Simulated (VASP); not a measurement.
# AlOs (Pm-3m) in VASP: elastic constants with PBEsol

Aim: the elastic constants of AlOs with PBEsol.

Everything below comes from runs of VASP 6.6.1. Logs are shortened: lines on timing, memory, paths and dates and some standing lists are left out, and cuts for length are marked.

## (1) The cell of the first run

The structure is cubic, space group Pm-3m (No. 221). The conventional cell has a = 2.989 Å, b = 2.989 Å, c = 2.989 Å, α = 90.00°, β = 90.00°, γ = 90.00°. Within 3.4 Å of Al (site symmetry m-3m) lie 8 Os at 2.59 Å and 6 Al at 2.99 Å. Within 3.4 Å of Os (site symmetry m-3m) lie 8 Al at 2.59 Å and 6 Os at 2.99 Å.

## (2) Elastic constants, PBEsol

Contents of INCAR:

```
SYSTEM = AlOs
  PREC = Accurate
  ENCUT = 600
  EDIFF = 1E-8
  ISMEAR = -1
  SIGMA = 0.08
  LREAL = .FALSE.
  LASPH = .TRUE.
  NELM = 60
  ALGO = Normal
  ISIF = 3
  LWAVE = .FALSE.
  LCHARG = .FALSE.
  GGA = PS
  NBANDS = 12
  IBRION = 6
  NFREE = 2
  POTIM = 0.015
  NSW = 1
```

Contents of KPOINTS:

```
Automatic mesh
0
G
  16 16 16
  0 0 0
```

Contents of POSCAR:

```
AlOs
1.0
    2.9893539518      0.0000000000      0.0000000000
    0.0000000000      2.9893539518      0.0000000000
    0.0000000000      0.0000000000      2.9893539518
Al Os
1 1
Direct
    0.0000000000      0.0000000000      0.0000000000
    0.5000000000      0.5000000000      0.5000000000
```

Potentials or basis: VASP PAW PBE potentials, release 64 (Al, Os).

Run with:

```bash
cat potpaw_PBE.64/Al/POTCAR potpaw_PBE.64/Os/POTCAR > POTCAR
mpirun -np 1 vasp_std > vasp.out
```

OUTCAR:

```text
SYSTEM = AlOs
   PREC = Accurate
   ENCUT = 600
   EDIFF = 1E-8
   ISMEAR = -1
   LREAL = .FALSE.
   LASPH = .TRUE.
   NELM = 60
   ISIF = 3
   GGA = PS
   IBRION = 6
   NFREE = 2
   POTIM = 0.015
   NSW = 1

 ion  position               nearest neighbor table
   1  0.000  0.000  0.000-   2 2.59   2 2.59   2 2.59   2 2.59   2 2.59   2 2.59   2 2.59   2 2.59

   2  0.500  0.500  0.500-   1 2.59   1 2.59   1 2.59   1 2.59   1 2.59   1 2.59   1 2.59   1 2.59

  LATTYP: Found a simple cubic cell.
 ALAT       =     2.9893539518

  Lattice vectors:

 A1 = (   2.9893539518,   0.0000000000,   0.0000000000)
 A2 = (   0.0000000000,   2.9893539518,   0.0000000000)
 A3 = (   0.0000000000,   0.0000000000,   2.9893539518)

Analysis of symmetry for initial positions (statically):
=====================================================================
 Subroutine PRICEL returns:
 Original cell was already a primitive cell.

 Routine SETGRP: Setting up the symmetry group for a
 simple cubic supercell.

 Subroutine GETGRP returns: Found 48 space group operations
 (whereof 48 operations were pure point group operations)
 out of a pool of 48 trial point group operations.

The static configuration has the point symmetry O_h .

Analysis of symmetry for dynamics (positions and initial velocities):
=====================================================================
 Subroutine PRICEL returns:
 Original cell was already a primitive cell.

 Routine SETGRP: Setting up the symmetry group for a
 simple cubic supercell.

 Subroutine GETGRP returns: Found 48 space group operations
 (whereof 48 operations were pure point group operations)
 out of a pool of 48 trial point group operations.

The dynamic configuration has the point symmetry O_h .

 Subroutine INISYM returns: Found 48 space group operations
 (whereof 48 operations are pure point group operations),
 and found     1 'primitive' translations

----------------------------------------------------------------------------------------

                                     Primitive cell

  volume of cell :      26.7136

  direct lattice vectors                    reciprocal lattice vectors
     2.989353952  0.000000000  0.000000000     0.334520440  0.000000000  0.000000000
     0.000000000  2.989353952  0.000000000     0.000000000  0.334520440  0.000000000
     0.000000000  0.000000000  2.989353952     0.000000000  0.000000000  0.334520440

  length of vectors
     2.989353952  2.989353952  2.989353952     0.334520440  0.334520440  0.334520440

  position of ions in fractional coordinates (direct lattice)
     0.000000000  0.000000000  0.000000000
     0.500000000  0.500000000  0.500000000

  ion indices of the primitive-cell ions
   primitive index   ion index
                 1           1
                 2           2

----------------------------------------------------------------------------------------

 KPOINTS: Automatic mesh

Automatic generation of k-mesh.
 Grid dimensions read from file:
 generate k-points for:   16   16   16

 Generating k-lattice:

  Cartesian coordinates                     Fractional coordinates (reciprocal lattice)
     0.020907528  0.000000000  0.000000000     0.062500000  0.000000000  0.000000000
     0.000000000  0.020907528  0.000000000     0.000000000  0.062500000  0.000000000
     0.000000000  0.000000000  0.020907528     0.000000000  0.000000000  0.062500000

  Length of vectors
     0.020907528  0.020907528  0.020907528

  Shift w.r.t. Gamma in fractional coordinates (k-lattice)
     0.000000000  0.000000000  0.000000000

 Subroutine IBZKPT returns following result:
 ===========================================

 Found    165 irreducible k-points:

 Following reciprocal coordinates:
            Coordinates               Weight
  0.000000  0.000000  0.000000      1.000000
  0.062500  0.000000  0.000000      6.000000
  0.125000  0.000000  0.000000      6.000000
  0.187500  0.000000  0.000000      6.000000
  0.250000  0.000000  0.000000      6.000000
  0.312500  0.000000  0.000000      6.000000
[... 16 lines left out ...]
  0.437500  0.125000  0.000000     24.000000
[... 43 lines left out ...]
  Thomas-Fermi vector in A             =   2.353250
   LORBIT       =      0    0 simple, 1 ext, 2 COOP (PROOUT), +10 PAW based schemes
   GGA     = PS    functional components
   LHFCALC =     F    Hartree Fock is set to
   AEXX    =    0.0000 exact exchange contribution
   IVDW    =     0    specifies the selected vdW correction
   LEPSILON=     F    determine dielectric tensor
   LRPA    =     F    only Hartree local field effects (RPA)
 finite differences with symmetry
 non-spin polarized calculation
  energy-cutoff  :      600.00
  volume of cell :       26.71
 maximum number of plane-waves:       912
 NGX is ok and might be reduce to    24
   NGX = 11   NGY = 11   NGZ = 11

--------------------------------------- Ionic step        1  -------------------------------------------

 number of electron      11.0000002 magnetization

 Free energy of the ion-electron system (eV)
  ---------------------------------------------------
  ext. energy  EPLUGINS =         0.00000000
  ---------------------------------------------------
  free energy    TOTEN  =       -17.09124896 eV

  energy without entropy =      -17.06272253  energy(sigma->0) =      -17.07698574

------------------------ aborting loop because EDIFF is reached ----------------------------------------

  FORCE on cell =-STRESS in cart. coord.  units (eV):
  Direction    XX          YY          ZZ          XY          YZ          ZX
  --------------------------------------------------------------------------------------
  -------------------------------------------------------------------------------------
  Total        0.2633517      0.2633517      0.2633517      0.0000000      0.0000000     -0.0000000
  in kB       15.7948225     15.7948225     15.7948225      0.0000000      0.0000000     -0.0000000
  external PRESSURE =      15.7948225 kB  Pullay stress =       0.0000000 kB
[... 89 lines left out ...]
  FREE ENERGIE OF THE ION-ELECTRON SYSTEM (eV)
  ---------------------------------------------------
  free  energy   TOTEN  =       -17.0798461535 eV

  energy  without entropy=      -17.0519259686  energy(sigma->0) =      -17.06588606

[... ionic steps 4 to 14 ...]

--------------------------------------- Ionic step       15  -------------------------------------------

 number of electron      11.0000002 magnetization

------------------------ aborting loop because EDIFF is reached ----------------------------------------
[... 67 lines left out ...]
--------------------------------------- Ionic step       17  -------------------------------------------

 number of electron      11.0000001 magnetization

 Free energy of the ion-electron system (eV)
  ---------------------------------------------------
  ext. energy  EPLUGINS =         0.00000000
  ---------------------------------------------------
  free energy    TOTEN  =       -17.09017472 eV

  energy without entropy =      -17.06164619  energy(sigma->0) =      -17.07591046

 E-fermi :   9.0115     XC(G=0): -12.7567

 val. band max:        9.0055654977   @ k =   0.3750   0.3750   0.3125
 cond. band min:       9.0165921803   @ k =   0.4375   0.1250   0.5000
 fundamental gap:      0.0110266826
 Fermi energy:         9.0114614823

 k-point     1 :       0.0000    0.0000    0.0000
  band No.  band energies     occupation
      1      -1.9992      2.00000
      2       4.7563      2.00000
      3       4.7565      2.00000
      4       9.4272      0.01101
      5       9.4275      0.01097
      6       9.4275      0.01097
      7      14.6556      0.00000
      8      14.6556      0.00000
      9      14.6557      0.00000
     10      20.5983      0.00000
     11      20.5988      0.00000
     12      22.3618      0.00000
[... 331 lines left out ...]
 k-point    24 :       0.5000    0.1250    0.0000
  band No.  band energies     occupation
      1       2.0762      2.00000
      2       2.9531      2.00000
      3       5.8636      2.00000
      4       7.0636      2.00000
      5       7.2178      2.00000
      6       9.3753      0.02096
      7      11.6320      0.00000
      8      16.5103      0.00000
      9      17.9261      0.00000
     10      20.4764      0.00000
     11      20.6877      0.00000
     12      21.9079      0.00000

 [... further k-points ...]

------------------------ aborting loop because EDIFF is reached ----------------------------------------

  FORCE on cell =-STRESS in cart. coord.  units (eV):
  Direction    XX          YY          ZZ          XY          YZ          ZX
  --------------------------------------------------------------------------------------
  -------------------------------------------------------------------------------------
  Total        0.2647779      0.2687244      0.2687244      0.0000000      0.0000000      0.0000000
  in kB       15.8803579     16.1170529     16.1170529      0.0000000      0.0000000      0.0000000
  external PRESSURE =      16.0381546 kB  Pullay stress =       0.0000000 kB
[... 17 lines left out ...]
  FREE ENERGIE OF THE ION-ELECTRON SYSTEM (eV)
  ---------------------------------------------------
  free  energy   TOTEN  =       -17.0901747154 eV

  energy  without entropy=      -17.0616461950  energy(sigma->0) =      -17.07591046

 INTERNAL STRAIN TENSORS FROM STRAINED CELLS
 ============================================

 INTERNAL STRAIN TENSOR FOR ION    1 for displacements in x,y,z  (eV/Angst):
          X           Y           Z          XY          YZ          ZX
  --------------------------------------------------------------------------------
  x     0.00000     0.00000     0.00000     0.00000     0.00000    -0.00000
  y     0.00000     0.00000     0.00000     0.00000     0.00000     0.00000
  z     0.00000     0.00000     0.00000     0.00000     0.00000     0.00000

 INTERNAL STRAIN TENSORS FROM DISPLACED ATOMS
 ============================================

 INTERNAL STRAIN TENSOR FOR ION    1 for displacements in x,y,z  (eV/Angst):
          X           Y           Z          XY          YZ          ZX
  --------------------------------------------------------------------------------
  x     0.00000     0.00000     0.00000     0.00000     0.00000     0.00000
  y     0.00000     0.00000     0.00000     0.00000     0.00000     0.00000
  z     0.00000     0.00000     0.00000     0.00000     0.00000     0.00000

 INTERNAL STRAIN TENSOR FOR ION    2 for displacements in x,y,z  (eV/Angst):
          X           Y           Z          XY          YZ          ZX
  --------------------------------------------------------------------------------
  x     0.00000     0.00000     0.00000     0.00000     0.00000     0.00000
  y     0.00000     0.00000     0.00000     0.00000     0.00000     0.00000
  z     0.00000     0.00000     0.00000     0.00000     0.00000     0.00000

 Eigenvectors and eigenvalues of the dynamical matrix
 ----------------------------------------------------

   1 f  =    9.938875 THz    62.447793 2PiTHz  331.525181 cm-1    41.103865 meV
             X         Y         Z           dx          dy          dz
      0.000000  0.000000  0.000000    -0.000000    0.000000   -0.935825
      1.494677  1.494677  1.494677    -0.000000    0.000000    0.352465
[... 21 lines left out ...]
   6 f/i=    0.000016 THz     0.000101 2PiTHz    0.000535 cm-1     0.000066 meV
             X         Y         Z           dx          dy          dz
      0.000000  0.000000  0.000000    -0.003485    0.009665    0.352315
      1.494677  1.494677  1.494677    -0.009254    0.025661    0.935427

--------------------------------------------------------------------------------------------------------

 ELASTIC MODULI CONTR FROM IONIC RELAXATION (kBar)
 Direction    XX          YY          ZZ          XY          YZ          ZX
 --------------------------------------------------------------------------------
 XX           0.0000      0.0000      0.0000      0.0000      0.0000      0.0000
 YY           0.0000      0.0000      0.0000      0.0000      0.0000      0.0000
 ZZ           0.0000      0.0000      0.0000      0.0000      0.0000      0.0000
 XY           0.0000      0.0000      0.0000      0.0000      0.0000      0.0000
 YZ           0.0000      0.0000      0.0000      0.0000      0.0000      0.0000
 ZX           0.0000      0.0000      0.0000      0.0000      0.0000      0.0000
 --------------------------------------------------------------------------------

 TOTAL ELASTIC MODULI (kBar)
 Direction    XX          YY          ZZ          XY          YZ          ZX
 --------------------------------------------------------------------------------
 XX        3823.4203   1995.8405   1995.8405      0.0000      0.0000      0.0000
 YY        1995.8405   3823.4203   1995.8405      0.0000      0.0000      0.0000
 ZZ        1995.8405   1995.8405   3823.4203      0.0000      0.0000     -0.0000
 XY           0.0000      0.0000      0.0000   1676.4894      0.0000      0.0000
 YZ           0.0000      0.0000      0.0000      0.0000   1676.4894      0.0000
 ZX           0.0000      0.0000     -0.0000      0.0000      0.0000   1676.4894
 --------------------------------------------------------------------------------
```

Run time: 34 min. Hardware: 1 thread of Intel Xeon 8259CL, shared host; peak memory 0.85 GiB.

What came out:

```yaml
Elastic_constants_C11_C12_C44: 382, 200, 168 GPa
Voigt_bulk_modulus: 261 GPa
Highest_phonon_frequency_at_Γ: 332 cm⁻¹
```

Phonon frequencies in cm⁻¹ (negative: imaginary):
| q point | frequencies |
| --- | --- |
| (0.000, 0.000, 0.000) | 0 0 0 332 332 332 |

Elastic tensor in Voigt notation (GPa, in the Cartesian axes of the cell as first typed):
```
382 200 200   0   0   0
200 382 200   0   0   0
200 200 382   0   0   0
  0   0   0 168   0   0
  0   0   0   0 168   0
  0   0   0   0   0 168
```

Clamped-ion elastic tensor (GPa):
```
382 200 200   0   0   0
200 382 200   0   0   0
200 200 382   0   0   0
  0   0   0 168   0   0
  0   0   0   0 168   0
  0   0   0   0   0 168
```

Caveat: the cell is under stress, which shifts elastic constants; the PAW data sets were made with another functional, which shifts forces and pressure a little; spin-orbit coupling is left out, which moves the levels of the heavy elements.
